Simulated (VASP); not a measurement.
# BaC2 (R-3m) in VASP: notebook

Runs on BaC2. Level: PBEsol. Tasks: single point, relaxation of the atoms.

All numbers are computed with VASP 6.6.1; they aren't measurements. Logs are shortened: lines on timing, memory, paths and dates and some standing lists are left out, and cuts for length are marked.

### Step 1. The cell of the first run

Symmetry: R-3m, No. 166, trigonal system. Conventional cell: a = 5.083 Å, b = 5.083 Å, c = 7.398 Å, α = 90.00°, β = 90.00°, γ = 120.00°. Ba (site symmetry -3m) has 14 C at 3.00 to 3.48 Å and 6 Ba at 3.83 Å within 3.9 Å. C (site symmetry 3m) has 1 C at 1.27 Å within 1.7 Å.

### Step 2. Single point, PBEsol (strain zz of +0.005, then relaxed in part)

INCAR reads:

```
PREC = Accurate ; ENCUT = 520
EDIFF = 1E-6 ; ISMEAR = 0
SIGMA = 0.01 ; LREAL = F
LASPH = T ; NELM = 80
ALGO = Normal ; ISIF = 2
LWAVE = F ; LCHARG = T
GGA = PS ; LELF = T
LVHAR = T ; NBANDS = 16
```

KPOINTS reads:

```
regular mesh
0
Gamma
  6 6 6
```

POSCAR reads:

```
BaC2
1.0
    2.5416956291      1.4674486557      2.4661508842
   -2.5416956291      1.4674486557      2.4661508842
    0.0000000000     -2.9348973113      2.4661508843
Ba C
1 2
Direct
    1.0000000000      0.0000000000      0.0000000000
    0.5855227646      0.5855227646      0.5855227646
    0.4144772354      0.4144772354      0.4144772354
```

Potentials or basis: VASP PAW PBE potentials, release 64 (Ba_sv, C).

Launch:

```bash
$ cat potpaw_PBE.64/Ba_sv/POTCAR potpaw_PBE.64/C/POTCAR > POTCAR
$ mpirun -np 1 vasp_std > vasp.out
```

OUTCAR:

```text
PREC = Accurate
   ENCUT = 520
   EDIFF = 1E-6
   ISMEAR = 0
   LREAL = F
   LASPH = T
   NELM = 80
   ISIF = 2
   GGA = PS

 ion  position               nearest neighbor table
   1  0.000  0.000  0.000-   2 3.00   2 3.00   3 3.00   3 3.00   2 3.00   3 3.00   3 3.07   2 3.07

   2  0.586  0.586  0.586-   3 1.27   1 3.00   1 3.00   1 3.00   1 3.07
   3  0.414  0.414  0.414-   2 1.27   1 3.00   1 3.00   1 3.00   1 3.07

  LATTYP: Found a trigonal (rhomboedric) cell.
 ALAT       =     3.8334739352
 COS(alpha) =     0.1207911512

  Lattice vectors:

 A1 = (   2.5416956291,   1.4674486557,   2.4661508842)
 A2 = (  -2.5416956291,   1.4674486557,   2.4661508842)
 A3 = (   0.0000000000,  -2.9348973113,   2.4661508843)

Analysis of symmetry for initial positions (statically):
=====================================================================
 Subroutine PRICEL returns:
 Original cell was already a primitive cell.

 Routine SETGRP: Setting up the symmetry group for a
 trigonal (rhombohedral) supercell.

 Subroutine GETGRP returns: Found 12 space group operations
 (whereof 12 operations were pure point group operations)
 out of a pool of 12 trial point group operations.

The static configuration has the point symmetry D_3d.

Analysis of symmetry for dynamics (positions and initial velocities):
=====================================================================
 Subroutine PRICEL returns:
 Original cell was already a primitive cell.

 Routine SETGRP: Setting up the symmetry group for a
 trigonal (rhombohedral) supercell.

 Subroutine GETGRP returns: Found 12 space group operations
 (whereof 12 operations were pure point group operations)
 out of a pool of 12 trial point group operations.

The dynamic configuration has the point symmetry D_3d.

 Subroutine INISYM returns: Found 12 space group operations
 (whereof 12 operations are pure point group operations),
 and found     1 'primitive' translations

----------------------------------------------------------------------------------------

                                     Primitive cell

  volume of cell :      55.1896

  direct lattice vectors                    reciprocal lattice vectors
     2.541695629  1.467448656  2.466150884     0.196719070  0.113575808  0.135163398
    -2.541695629  1.467448656  2.466150884    -0.196719070  0.113575808  0.135163398
     0.000000000 -2.934897311  2.466150884     0.000000000 -0.227151616  0.135163398

  length of vectors
     3.833473935  3.833473935  3.833473935     0.264323667  0.264323667  0.264323667

  position of ions in fractional coordinates (direct lattice)
     0.000000000  0.000000000  0.000000000
     0.585522765  0.585522765  0.585522765
     0.414477235  0.414477235  0.414477235

  ion indices of the primitive-cell ions
   primitive index   ion index
                 1           1
                 2           2
                 3           3

----------------------------------------------------------------------------------------

 KPOINTS: regular mesh

Automatic generation of k-mesh.
 Grid dimensions read from file:
 generate k-points for:    6    6    6

 Generating k-lattice:

  Cartesian coordinates                     Fractional coordinates (reciprocal lattice)
     0.032786512  0.018929301  0.022527233     0.166666667 -0.000000000  0.000000000
    -0.032786512  0.018929301  0.022527233    -0.000000000  0.166666667  0.000000000
     0.000000000 -0.037858603  0.022527233     0.000000000  0.000000000  0.166666667

  Length of vectors
     0.044053944  0.044053944  0.044053944

  Shift w.r.t. Gamma in fractional coordinates (k-lattice)
     0.000000000  0.000000000  0.000000000

 Subroutine IBZKPT returns following result:
 ===========================================

 Found     32 irreducible k-points:

 Following reciprocal coordinates:
            Coordinates               Weight
  0.000000  0.000000  0.000000      1.000000
  0.166667 -0.000000  0.000000      6.000000
  0.333333  0.000000 -0.000000      6.000000
  0.500000  0.000000  0.000000      3.000000
  0.166667  0.166667  0.000000      6.000000
  0.333333  0.166667  0.000000     12.000000
[... 16 lines left out ...]
  0.500000  0.500000  0.166667      6.000000
 -0.333333  0.500000  0.166667     12.000000
 [... further k-points ...]
   k-points           NKPTS =     32   k-points in BZ     NKDIM =     32   number of bands    NBANDS=     16
   number of dos      NEDOS =    301   number of ions     NIONS =      3
   total plane-waves  NPLWV =  27000
   dimension x,y,z NGX =    30 NGY =   30 NGZ =   30
   dimension x,y,z NGXF=    60 NGYF=   60 NGZF=   60
   ions per type =               1   2
   NGX,Y,Z   is equivalent  to a cutoff of  13.01, 13.01, 13.01 a.u.
   NGXF,Y,Z  is equivalent  to a cutoff of  26.02, 26.02, 26.02 a.u.
 SYSTEM =  unknown system
   PREC   = accura    normal or accurate (medium, high low for compatibility)
   ISTART =      0    job   : 0-new  1-cont  2-samecut
   ICHARG =      2    charge: 1-file 2-atom 10-const
   ISPIN  =      1    spin polarized calculation?
   LNONCOLLINEAR =      F non collinear calculations
   LSORBIT =      F    spin-orbit coupling
   LASPH  =      T    aspherical Exc in radial PAW
   ENCUT  =  520.0 eV  38.22 Ry    6.18 a.u.   7.13  7.13  7.13*2*pi/ulx,y,z
   NELM   =     80;   NELMIN=  2; NELMDL= -5     # of ELM steps
   EDIFF  = 0.1E-05   stopping-criterion for ELM
   LREAL  =      F    real-space projection
   EDIFFG = 0.1E-04   stopping-criterion for IOM
   NSW    =      0    number of steps for IOM
   IBRION =     -1    ionic relax: 0-MD 1-quasi-New 2-CG
   NFREE  =      0    steps in history (QN), initial steepest desc. (CG)
   ISIF   =      2    stress and relaxation
   ISYM   =      2    0-nonsym 1-usesym 2-fastsym
   POTIM  = 0.5000    time-step for ionic-motion
   TEBEG  =    0.0;   TEEND  =   0.0 temperature during run
   PSTRESS=    0.0 pullay stress
   NELECT =      18.0000    total number of electrons
   NUPDOWN=      -1.0000    fix difference up-down
   EMIN   =  10.00;   EMAX   =-10.00  energy-range for DOS
   EFERMI =   0.00;   METHOD = LEGACY
   ISMEAR =     0;   SIGMA  =   0.01  broadening in eV -4-tet -1-fermi 0-gaus
   EFERMI_NEDOS =   21; number of points for ismear=-14 and -15
   IALGO  =     38    algorithm
   IMIX   =      4    mixing-type and parameters
     AMIX     =   0.40;   BMIX     =  1.00
     AMIX_MAG =   1.60;   BMIX_MAG =  1.00
  volume/ion in A,a.u.               =      18.40       124.15
  Fermi-wavevector in a.u.,A,eV,Ry     =   1.126886  2.129505 17.277650  1.269871
  Thomas-Fermi vector in A             =   2.263570
   LORBIT       =      0    0 simple, 1 ext, 2 COOP (PROOUT), +10 PAW based schemes
   GGA     = PS    functional components
   LHFCALC =     F    Hartree Fock is set to
   AEXX    =    0.0000 exact exchange contribution
   IVDW    =     0    specifies the selected vdW correction
   LEPSILON=     F    determine dielectric tensor
   LRPA    =     F    only Hartree local field effects (RPA)
 non-spin polarized calculation
 Gauss-broadening in eV      SIGMA  =   0.01
  energy-cutoff  :      520.00
  volume of cell :       55.19
 maximum number of plane-waves:      1515
 NGX is ok and might be reduce to    30
   NGX = 15   NGY = 15   NGZ = 15

 number of electron      18.0000000 magnetization

 Free energy of the ion-electron system (eV)
  ---------------------------------------------------
  ext. energy  EPLUGINS =         0.00000000
  ---------------------------------------------------
  free energy    TOTEN  =       -20.76729914 eV

  energy without entropy =      -20.76729914  energy(sigma->0) =      -20.76729914

 E-fermi :   2.2083     XC(G=0):  -9.8906

 val. band max:        2.1325093386   @ k =   0.5000   0.5000   0.5000
 cond. band min:       3.2391266100   @ k =   0.0000   0.0000   0.0000
 fundamental gap:      1.1066172714
 Fermi energy:         2.2082719921

 k-point     1 :       0.0000    0.0000    0.0000
  band No.  band energies     occupation
      1     -24.4889      2.00000
      2     -10.6404      2.00000
      3      -9.3503      2.00000
      4      -9.3503      2.00000
      5      -9.1948      2.00000
      6      -0.3871      2.00000
[... 8 lines left out ...]
     15       9.9308      0.00000
     16      12.0097      0.00000

 k-point     2 :       0.1667   -0.0000    0.0000
  band No.  band energies     occupation
      1     -24.4644      2.00000
      2     -10.8951      2.00000
      3      -9.3189      2.00000
      4      -9.2267      2.00000
      5      -9.1873      2.00000
      6      -1.0672      2.00000
[... 8 lines left out ...]
     15      10.0237      0.00000
     16      11.0916      0.00000

 k-point     3 :       0.3333    0.0000   -0.0000
  band No.  band energies     occupation
      1     -24.4146      2.00000
      2     -11.3360      2.00000
      3      -9.2545      2.00000
      4      -9.2516      2.00000
      5      -8.9260      2.00000
      6      -1.8927      2.00000
[... 8 lines left out ...]
     15       9.8910      0.00000
     16      10.6902      0.00000

 k-point     4 :       0.5000    0.0000    0.0000
  band No.  band energies     occupation
      1     -24.3893      2.00000
      2     -11.5364      2.00000
      3      -9.2563      2.00000
      4      -9.2214      2.00000
      5      -8.8038      2.00000
      6      -2.2294      2.00000
[... 8 lines left out ...]
     15       9.5314      0.00000
     16      10.1067      0.00000
[... 324 lines left out ...]
 k-point    22 :      -0.1667    0.3333    0.1667
  band No.  band energies     occupation
      1     -24.3688      2.00000
      2     -11.1129      2.00000
      3      -9.7193      2.00000
      4      -9.4200      2.00000
      5      -9.0202      2.00000
      6      -1.5897      2.00000
[... 8 lines left out ...]
     15       9.2383      0.00000
     16      10.0692      0.00000

 k-point    23 :       0.5000    0.5000    0.1667
  band No.  band energies     occupation
      1     -24.2814      2.00000
      2     -10.4781      2.00000
      3     -10.1190      2.00000
      4     -10.0471      2.00000
      5      -9.3052      2.00000
      6      -1.8705      2.00000
[... 8 lines left out ...]
     15      11.0416      0.00000
     16      11.5906      0.00000

 k-point    24 :      -0.3333    0.5000    0.1667
  band No.  band energies     occupation
      1     -24.3019      2.00000
      2     -10.7632      2.00000
      3     -10.0446      2.00000
      4      -9.7274      2.00000
      5      -9.2956      2.00000
      6      -1.8261      2.00000
[... 8 lines left out ...]
     15      10.1683      0.00000
     16      11.0138      0.00000

 [... further k-points ...]
[... 5 lines left out ...]
  --------------------------------------------------------------------------------------
  -------------------------------------------------------------------------------------
  Total        0.3562944      0.3562944      0.2693451      0.0000000     -0.0000000      0.0000000
  in kB       10.3433738     10.3433738      7.8192007      0.0000000     -0.0000000      0.0000000
  external PRESSURE =       9.5019827 kB  Pullay stress =       0.0000000 kB

 VOLUME and BASIS-vectors are now :
 -----------------------------------------------------------------------------
  energy-cutoff  :      520.00
  volume of cell :       55.19
      direct lattice vectors                 reciprocal lattice vectors
     2.541695629  1.467448656  2.466150884     0.196719070  0.113575808  0.135163398
    -2.541695629  1.467448656  2.466150884    -0.196719070  0.113575808  0.135163398
     0.000000000 -2.934897311  2.466150884     0.000000000 -0.227151616  0.135163398

 POSITION                                       TOTAL-FORCE (eV/Angst)
 -----------------------------------------------------------------------------------
      0.00000      0.00000      0.00000        -0.000000     -0.000000      0.000000
      0.00000      0.00000      4.33196         0.000000      0.000000      0.082663
      0.00000      0.00000      3.06649         0.000000     -0.000000     -0.082663
 -----------------------------------------------------------------------------------
    total drift:                                0.000000     -0.000000      0.000000

  FREE ENERGIE OF THE ION-ELECTRON SYSTEM (eV)
  ---------------------------------------------------
  free  energy   TOTEN  =       -20.7672991446 eV

  energy  without entropy=      -20.7672991446  energy(sigma->0) =      -20.76729914
```

Run time: 26 s. Hardware: 1 thread of Intel Xeon Platinum 8259CL at 2.50GHz (Skylake/Cascade Lake), shared host; peak memory 0.18 GiB.

Results:

```yaml
Free_energy: -20.7673 eV
Pressure: 1.0 GPa
Largest_force: 0.083 eV/Å
Band_gap_on_the_k_mesh: 1.11 eV (least direct gap 2.00 eV)
```

Forces in eV/Å, atoms in the order of the input:
```
Ba   0.000  0.000  0.000
C    0.000  0.000  0.083
C    0.000  0.000 -0.083
```

Caveat: the cell differs from its parent crystal (strain zz of +0.005, then relaxed in part); the PAW data sets were made with another functional, which shifts forces and pressure a little; spin-orbit coupling is left out, which moves the levels of the heavy elements. A k mesh can miss the band edges.

[end of part 1 of 2]
